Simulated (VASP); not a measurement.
# BePd (Pm-3m) in VASP: further runs

Runs on BePd. Level: PBE. Tasks: single point, relaxation of cell and atoms.

Program: VASP 6.6.1. These are calculated values, not measurements. Logs are shortened: lines on timing, memory, paths and dates and some standing lists are left out, and cuts for length are marked.

## (1) The crystal as given

Symmetry: Pm-3m, No. 221, cubic system. Conventional cell: a = 2.829 Å, b = 2.829 Å, c = 2.829 Å, α = 90.00°, β = 90.00°, γ = 90.00°. Be (site symmetry m-3m) has 8 Pd at 2.45 Å as nearest neighbours. Pd (site symmetry m-3m) has 8 Be at 2.45 Å as nearest neighbours.

The cell comes from a database or a generator and needn't be the stable form of this composition.

## (2) Single point, PBE

The input, INCAR:

```
ALGO = Normal ; EDIFF = 1E-6
ENCUT = 520 ; GGA = PE
ISIF = 2 ; ISMEAR = 0
LASPH = T ; LCHARG = T
LELF = T ; LREAL = F
LVHAR = T ; LWAVE = F
NBANDS = 13 ; NELM = 100
PREC = Accurate ; SIGMA = 0.1
```

The input, KPOINTS:

```
k-points
0
Gamma
  20 20 20
```

The input, POSCAR:

```
BePd
1.0
    2.8288661996      0.0000000000      0.0000000000
    0.0000000000      2.8288661996      0.0000000000
    0.0000000000      0.0000000000      2.8288661996
Be Pd
1 1
Direct
    0.0000000000      0.0000000000      0.0000000000
    0.5000000000      0.5000000000      0.5000000000
```

Potentials or basis: VASP PAW PBE potentials, release 64 (Be, Pd).

Started as:

```sh
cat potpaw_PBE.64/Be/POTCAR potpaw_PBE.64/Pd/POTCAR > POTCAR
mpirun -np 1 vasp_std > vasp.out
```

OUTCAR:

```text
EDIFF = 1E-6
   ENCUT = 520
   GGA = PE
   ISIF = 2
   ISMEAR = 0
   LASPH = T
   LREAL = F
   NELM = 100
   PREC = Accurate

 ion  position               nearest neighbor table
   1  0.000  0.000  0.000-   2 2.45   2 2.45   2 2.45   2 2.45   2 2.45   2 2.45   2 2.45   2 2.45

   2  0.500  0.500  0.500-   1 2.45   1 2.45   1 2.45   1 2.45   1 2.45   1 2.45   1 2.45   1 2.45

  LATTYP: Found a simple cubic cell.
 ALAT       =     2.8288661996

  Lattice vectors:

 A1 = (   2.8288661996,   0.0000000000,   0.0000000000)
 A2 = (   0.0000000000,   2.8288661996,   0.0000000000)
 A3 = (   0.0000000000,   0.0000000000,   2.8288661996)

Analysis of symmetry for initial positions (statically):
=====================================================================
 Subroutine PRICEL returns:
 Original cell was already a primitive cell.

 Routine SETGRP: Setting up the symmetry group for a
 simple cubic supercell.

 Subroutine GETGRP returns: Found 48 space group operations
 (whereof 48 operations were pure point group operations)
 out of a pool of 48 trial point group operations.

The static configuration has the point symmetry O_h .

Analysis of symmetry for dynamics (positions and initial velocities):
=====================================================================
 Subroutine PRICEL returns:
 Original cell was already a primitive cell.

 Routine SETGRP: Setting up the symmetry group for a
 simple cubic supercell.

 Subroutine GETGRP returns: Found 48 space group operations
 (whereof 48 operations were pure point group operations)
 out of a pool of 48 trial point group operations.

The dynamic configuration has the point symmetry O_h .

 Subroutine INISYM returns: Found 48 space group operations
 (whereof 48 operations are pure point group operations),
 and found     1 'primitive' translations

----------------------------------------------------------------------------------------

                                     Primitive cell

  volume of cell :      22.6380

  direct lattice vectors                    reciprocal lattice vectors
     2.828866200  0.000000000  0.000000000     0.353498515  0.000000000  0.000000000
     0.000000000  2.828866200  0.000000000     0.000000000  0.353498515  0.000000000
     0.000000000  0.000000000  2.828866200     0.000000000  0.000000000  0.353498515

  length of vectors
     2.828866200  2.828866200  2.828866200     0.353498515  0.353498515  0.353498515

  position of ions in fractional coordinates (direct lattice)
     0.000000000  0.000000000  0.000000000
     0.500000000  0.500000000  0.500000000

  ion indices of the primitive-cell ions
   primitive index   ion index
                 1           1
                 2           2

----------------------------------------------------------------------------------------

 KPOINTS: k-points

Automatic generation of k-mesh.
 Grid dimensions read from file:
 generate k-points for:   20   20   20

 Generating k-lattice:

  Cartesian coordinates                     Fractional coordinates (reciprocal lattice)
     0.017674926  0.000000000  0.000000000     0.050000000  0.000000000  0.000000000
     0.000000000  0.017674926  0.000000000     0.000000000  0.050000000  0.000000000
     0.000000000  0.000000000  0.017674926     0.000000000  0.000000000  0.050000000

  Length of vectors
     0.017674926  0.017674926  0.017674926

  Shift w.r.t. Gamma in fractional coordinates (k-lattice)
     0.000000000  0.000000000  0.000000000

 Subroutine IBZKPT returns following result:
 ===========================================

 Found    286 irreducible k-points:

 Following reciprocal coordinates:
            Coordinates               Weight
  0.000000  0.000000  0.000000      1.000000
  0.050000  0.000000  0.000000      6.000000
  0.100000  0.000000  0.000000      6.000000
  0.150000  0.000000  0.000000      6.000000
  0.200000  0.000000  0.000000      6.000000
  0.250000  0.000000  0.000000      6.000000
[... 16 lines left out ...]
  0.150000  0.100000  0.000000     24.000000
  0.200000  0.100000  0.000000     24.000000
 [... further k-points ...]
   k-points           NKPTS =    286   k-points in BZ     NKDIM =    286   number of bands    NBANDS=     13
   number of dos      NEDOS =    301   number of ions     NIONS =      2
   total plane-waves  NPLWV =  13824
   dimension x,y,z NGX =    24 NGY =   24 NGZ =   24
   dimension x,y,z NGXF=    48 NGYF=   48 NGZF=   48
   ions per type =               1   1
   NGX,Y,Z   is equivalent  to a cutoff of  14.10, 14.10, 14.10 a.u.
   NGXF,Y,Z  is equivalent  to a cutoff of  28.21, 28.21, 28.21 a.u.
 SYSTEM =  unknown system
   PREC   = accura    normal or accurate (medium, high low for compatibility)
   ISTART =      0    job   : 0-new  1-cont  2-samecut
   ICHARG =      2    charge: 1-file 2-atom 10-const
   ISPIN  =      1    spin polarized calculation?
   LNONCOLLINEAR =      F non collinear calculations
   LSORBIT =      F    spin-orbit coupling
   LASPH  =      T    aspherical Exc in radial PAW
   ENCUT  =  520.0 eV  38.22 Ry    6.18 a.u.   5.26  5.26  5.26*2*pi/ulx,y,z
   NELM   =    100;   NELMIN=  2; NELMDL= -5     # of ELM steps
   EDIFF  = 0.1E-05   stopping-criterion for ELM
   LREAL  =      F    real-space projection
   EDIFFG = 0.1E-04   stopping-criterion for IOM
   NSW    =      0    number of steps for IOM
   IBRION =     -1    ionic relax: 0-MD 1-quasi-New 2-CG
   NFREE  =      0    steps in history (QN), initial steepest desc. (CG)
   ISIF   =      2    stress and relaxation
   ISYM   =      2    0-nonsym 1-usesym 2-fastsym
   POTIM  = 0.5000    time-step for ionic-motion
   TEBEG  =    0.0;   TEEND  =   0.0 temperature during run
   PSTRESS=    0.0 pullay stress
   NELECT =      12.0000    total number of electrons
   NUPDOWN=      -1.0000    fix difference up-down
   EMIN   =  10.00;   EMAX   =-10.00  energy-range for DOS
   EFERMI =   0.00;   METHOD = LEGACY
   ISMEAR =     0;   SIGMA  =   0.10  broadening in eV -4-tet -1-fermi 0-gaus
   EFERMI_NEDOS =   21; number of points for ismear=-14 and -15
   IALGO  =     38    algorithm
   IMIX   =      4    mixing-type and parameters
     AMIX     =   0.40;   BMIX     =  1.00
     AMIX_MAG =   1.60;   BMIX_MAG =  1.00
  volume/ion in A,a.u.               =      11.32        76.38
  Fermi-wavevector in a.u.,A,eV,Ry     =   1.324920  2.503735 23.883827  1.755412
  Thomas-Fermi vector in A             =   2.454419
   LORBIT       =      0    0 simple, 1 ext, 2 COOP (PROOUT), +10 PAW based schemes
   GGA     = PE    functional components
   LHFCALC =     F    Hartree Fock is set to
   AEXX    =    0.0000 exact exchange contribution
   IVDW    =     0    specifies the selected vdW correction
   LEPSILON=     F    determine dielectric tensor
   LRPA    =     F    only Hartree local field effects (RPA)
 non-spin polarized calculation
 Gauss-broadening in eV      SIGMA  =   0.10
  energy-cutoff  :      520.00
  volume of cell :       22.64
 maximum number of plane-waves:       627
 NGX is ok and might be reduce to    24
   NGX = 11   NGY = 11   NGZ = 11

 number of electron      11.9999999 magnetization

 Free energy of the ion-electron system (eV)
  ---------------------------------------------------
  ext. energy  EPLUGINS =         0.00000000
  ---------------------------------------------------
  free energy    TOTEN  =       -10.14442652 eV

  energy without entropy =      -10.13958251  energy(sigma->0) =      -10.14200452

 E-fermi :   9.6635     XC(G=0): -12.3030

 val. band max:        9.6607409834   @ k =   0.5000   0.4000   0.1500
 cond. band min:       9.6640110444   @ k =   0.4500   0.3000   0.3000
 fundamental gap:      0.0032700610
 Fermi energy:         9.6635087840

 k-point     1 :       0.0000    0.0000    0.0000
  band No.  band energies     occupation
      1       0.1248      2.00000
      2       4.1985      2.00000
      3       4.1985      2.00000
      4       7.3534      2.00000
      5       7.3534      2.00000
      6       7.3534      2.00000
      7      14.9977      0.00000
      8      14.9977      0.00000
      9      14.9977      0.00000
     10      23.7811      0.00000
     11      23.7811      0.00000
     12      26.1602      0.00000
     13      33.0734      0.00000

 k-point     2 :       0.0500    0.0000    0.0000
  band No.  band energies     occupation
      1       0.1726      2.00000
      2       4.2093      2.00000
      3       4.2229      2.00000
      4       7.3061      2.00000
      5       7.3061      2.00000
      6       7.3567      2.00000
      7      14.8040      0.00000
      8      15.0882      0.00000
      9      15.0882      0.00000
     10      23.7038      0.00000
     11      23.9707      0.00000
     12      26.1926      0.00000
     13      32.9945      0.00000

 k-point     3 :       0.1000    0.0000    0.0000
  band No.  band energies     occupation
      1       0.3139      2.00000
      2       4.2409      2.00000
      3       4.2942      2.00000
      4       7.1733      2.00000
      5       7.1733      2.00000
      6       7.3663      2.00000
      7      14.2841      0.00000
      8      15.3507      0.00000
      9      15.3507      0.00000
     10      23.4831      0.00000
     11      24.4180      0.00000
     12      26.3404      0.00000
     13      32.3241      0.00000

 k-point     4 :       0.1500    0.0000    0.0000
  band No.  band energies     occupation
      1       0.5423      2.00000
      2       4.2906      2.00000
      3       4.4059      2.00000
      4       6.9784      2.00000
      5       6.9784      2.00000
      6       7.3813      2.00000
      7      13.5642      0.00000
      8      15.7618      0.00000
      9      15.7618      0.00000
     10      23.1498      0.00000
     11      24.8225      0.00000
     12      26.7358      0.00000
     13      31.1324      0.00000

 k-point     5 :       0.2000    0.0000    0.0000
  band No.  band energies     occupation
      1       0.8470      2.00000
      2       4.3543      2.00000
      3       4.5470      2.00000
      4       6.7501      2.00000
      5       6.7501      2.00000
      6       7.4003      2.00000
      7      12.7585      0.00000
      8      16.2919      0.00000
      9      16.2919      0.00000
     10      22.7462      0.00000
     11      24.9970      0.00000
     12      27.3339      0.00000
     13      29.8298      0.00000
[... 257 lines left out ...]
 k-point    22 :       0.1000    0.1000    0.0000
  band No.  band energies     occupation
      1       0.5021      2.00000
      2       4.3084      2.00000
      3       4.3676      2.00000
      4       6.9882      2.00000
      5       7.1313      2.00000
      6       7.2544      2.00000
      7      14.3152      0.00000
      8      14.9198      0.00000
      9      15.6794      0.00000
     10      23.6815      0.00000
     11      24.7495      0.00000
     12      26.3395      0.00000
     13      30.8181      0.00000

 k-point    23 :       0.1500    0.1000    0.0000
  band No.  band energies     occupation
      1       0.7293      2.00000
      2       4.3645      2.00000
      3       4.4756      2.00000
      4       6.7907      2.00000
      5       6.9763      2.00000
      6       7.2429      2.00000
      7      13.7332      0.00000
      8      15.1520      0.00000
      9      16.0621      0.00000
     10      23.4996      0.00000
     11      25.1842      0.00000
     12      26.5184      0.00000
     13      29.8961      0.00000

 k-point    24 :       0.2000    0.1000    0.0000
  band No.  band energies     occupation
      1       1.0321      2.00000
      2       4.4301      2.00000
      3       4.6151      2.00000
      4       6.5665      2.00000
      5       6.7642      2.00000
      6       7.2603      2.00000
      7      12.9412      0.00000
      8      15.6142      0.00000
      9      16.5546      0.00000
     10      23.1823      0.00000
     11      25.2860      0.00000
     12      26.9025      0.00000
     13      29.1919      0.00000

 [... further k-points ...]
[... 5 lines left out ...]
  --------------------------------------------------------------------------------------
  -------------------------------------------------------------------------------------
  Total       -0.0070727     -0.0070727     -0.0070727     -0.0000000     -0.0000000      0.0000000
  in kB       -0.5005657     -0.5005657     -0.5005657     -0.0000000     -0.0000000      0.0000000
  external PRESSURE =      -0.5005657 kB  Pullay stress =       0.0000000 kB

 VOLUME and BASIS-vectors are now :
 -----------------------------------------------------------------------------
  energy-cutoff  :      520.00
  volume of cell :       22.64
      direct lattice vectors                 reciprocal lattice vectors
     2.828866200  0.000000000  0.000000000     0.353498515  0.000000000  0.000000000
     0.000000000  2.828866200  0.000000000     0.000000000  0.353498515  0.000000000
     0.000000000  0.000000000  2.828866200     0.000000000  0.000000000  0.353498515

 POSITION                                       TOTAL-FORCE (eV/Angst)
 -----------------------------------------------------------------------------------
      0.00000      0.00000      0.00000         0.000000      0.000000      0.000000
      1.41443      1.41443      1.41443         0.000000      0.000000      0.000000
 -----------------------------------------------------------------------------------
    total drift:                                0.000000     -0.000000     -0.000000

  FREE ENERGIE OF THE ION-ELECTRON SYSTEM (eV)
  ---------------------------------------------------
  free  energy   TOTEN  =       -10.1444265198 eV

  energy  without entropy=      -10.1395825116  energy(sigma->0) =      -10.14200452
```

Run time: 36 s. Hardware: 1 thread of Intel Xeon Platinum 8488C (Sapphire Rapids), shared host; peak memory 0.21 GiB.

What came out:

```yaml
Free_energy: -10.1444 eV
Pressure: -0.1 GPa
Band_gap_on_the_k_mesh: none (metal or under the smearing width)
```

## (3) Relaxation of cell and atoms, PBE

This run uses another cell than the first one, of 11.11 Å³/atom, 0.982 times its volume.

The input, INCAR:

```
SYSTEM = BePd
PREC = Accurate
ENCUT = 600
EDIFF = 1E-6
ISMEAR = 0
SIGMA = 0.1
LREAL = .False.
LASPH = .True.
NELM = 100
ALGO = Fast
ISIF = 3
LWAVE = .False.
LCHARG = .False.
GGA = PE
IBRION = 2
NSW = 100
EDIFFG = -0.01
```

The input, KPOINTS:

```
Automatic mesh
0
Gamma
  20 20 20
  0 0 0
```

The input, POSCAR:

```
BePd
1.0
    2.8116371600      0.0000000000      0.0000000000
    0.0000000000      2.8116371600      0.0000000000
    0.0000000000      0.0000000000      2.8116371600
Be Pd
1 1
Direct
    0.0000000000      0.0000000000      0.0000000000
    0.5000000000      0.5000000000      0.5000000000
```

Potentials or basis: VASP PAW PBE potentials, release 64 (Be, Pd).

Started as:

```sh
cat potpaw_PBE.64/Be/POTCAR potpaw_PBE.64/Pd/POTCAR > POTCAR
mpirun -np 1 vasp_std > vasp.out
```

Run time: 64 s. Hardware: 1 thread of Intel Xeon Platinum 8488C (Sapphire Rapids), shared host; peak memory 0.22 GiB.

It converged, with:

```
Free energy                            : -10.1443 eV
Relaxed volume                         : 11.31 Å³/atom
Relaxed cell                           : a = 2.828 Å, b = 2.828 Å, c = 2.828 Å, α = 90.00°, β = 90.00°, γ = 90.00°
Space group after relaxing (to 0.05 Å) : Pm-3m (No. 221)
Energy gained by relaxing              : 2.0 meV/atom
Ionic steps                            : 3
Pressure after relaxing                : 0.0 GPa
Band gap on the k mesh                 : none (metal or under the smearing width)
```

The path:
```
step  energy change (eV)  largest force (eV/Å)  pressure (GPa)  volume (Å³)
   1              0.0000                0.0000            3.26        22.23
   2             -0.0013                0.0000           -2.43        22.96
   3             -0.0040                0.0000            0.00        22.63
```

Final structure:
```
Be Pd
1.0
     2.82833    0.00000    0.00000
     0.00000    2.82833    0.00000
     0.00000    0.00000    2.82833
Be Pd
1 1
Direct
  0.00000 0.00000 0.00000
  0.50000 0.50000 0.50000
```

Levels at points of the mesh, in eV from the Fermi level:
| k point | band 4 | band 5 | band 6 | band 7 | band 8 | band 9 |
| --- | --- | --- | --- | --- | --- | --- |
| (0.00, 0.00, 0.00) | -2.31 | -2.31 | -2.31 | 5.33 | 5.33 | 5.33 |
| (0.50, 0.00, 0.00) | -3.81 | -3.81 | -2.17 | -0.04 | 10.05 | 10.05 |
| (0.50, 0.50, 0.00) | -3.29 | -1.80 | -1.80 | -1.30 | 5.40 | 5.85 |
| (0.50, 0.50, 0.50) | -1.23 | -1.23 | 4.61 | 5.60 | 5.60 | 5.60 |

## (4) Single point, PBE

This run uses another cell than the first one, of 11.11 Å³/atom, 0.982 times its volume.

The input, INCAR:

```
SYSTEM = BePd
ALGO = Fast ; EDIFF = 1E-7
ENCUT = 520 ; GGA = PE
ISIF = 2 ; ISMEAR = 0
LASPH = .TRUE. ; LCHARG = .TRUE.
LELF = .TRUE. ; LREAL = .FALSE.
LVHAR = .TRUE. ; LWAVE = .FALSE.
NBANDS = 13 ; NELM = 60
PREC = Accurate ; SIGMA = 0.1
```

The input, KPOINTS:

```
k-points
0
G
  6 6 6
  0 0 0
```

POSCAR is that of step 3.

Started as:

```sh
cat potpaw_PBE.64/Be/POTCAR potpaw_PBE.64/Pd/POTCAR > POTCAR
mpirun -np 1 vasp_std > vasp.out
```

It took 6.2 s on 1 thread of Intel Xeon Platinum 8488C (Sapphire Rapids), shared host; peak memory 0.14 GiB.

It converged, with:

| Quantity | Value |
| --- | --- |
| Free energy | -10.1119 eV |
| Pressure | 3.5 GPa |
| Band gap on the k mesh | none (metal or under the smearing width) |

Levels at points of the mesh, in eV from the Fermi level:
| k point | band 4 | band 5 | band 6 | band 7 | band 8 | band 9 |
| --- | --- | --- | --- | --- | --- | --- |
| (0.00, 0.00, 0.00) | -2.29 | -2.29 | -2.29 | 5.43 | 5.43 | 5.43 |
| (0.50, 0.00, 0.00) | -3.84 | -3.84 | -2.15 | 0.03 | 10.24 | 10.24 |
| (0.50, 0.50, 0.00) | -3.30 | -1.79 | -1.79 | -1.25 | 5.57 | 6.05 |
| (0.50, 0.50, 0.50) | -1.18 | -1.18 | 4.76 | 5.70 | 5.70 | 5.70 |

Caveat: the k mesh is coarse (spacing up to 0.37 Å⁻¹), so the values aren't converged.

## (5) The runs side by side

```tsv
task	cell	k mesh	cutoff (eV)	mesh quality	gap on the mesh (eV)	pressure (GPa)
single point	Pm-3m, 11.32 Å³/atom	20 × 20 × 20	520	not flagged	none	-0.1
relaxation of cell and atoms	relaxed	20 × 20 × 20	600	not flagged	none	0.0
single point	Pm-3m, 11.11 Å³/atom	6 × 6 × 6	520	coarse	none	3.5
```

Alike in all rows: level PBE; potentials or basis VASP PAW PBE potentials, release 64 (Be, Pd); no spin polarisation; smearing gaussian 0.1 eV.

Caveats: some runs use coarse meshes.

Total energies depend on the potentials used, so only differences within one code and one set of settings carry meaning.
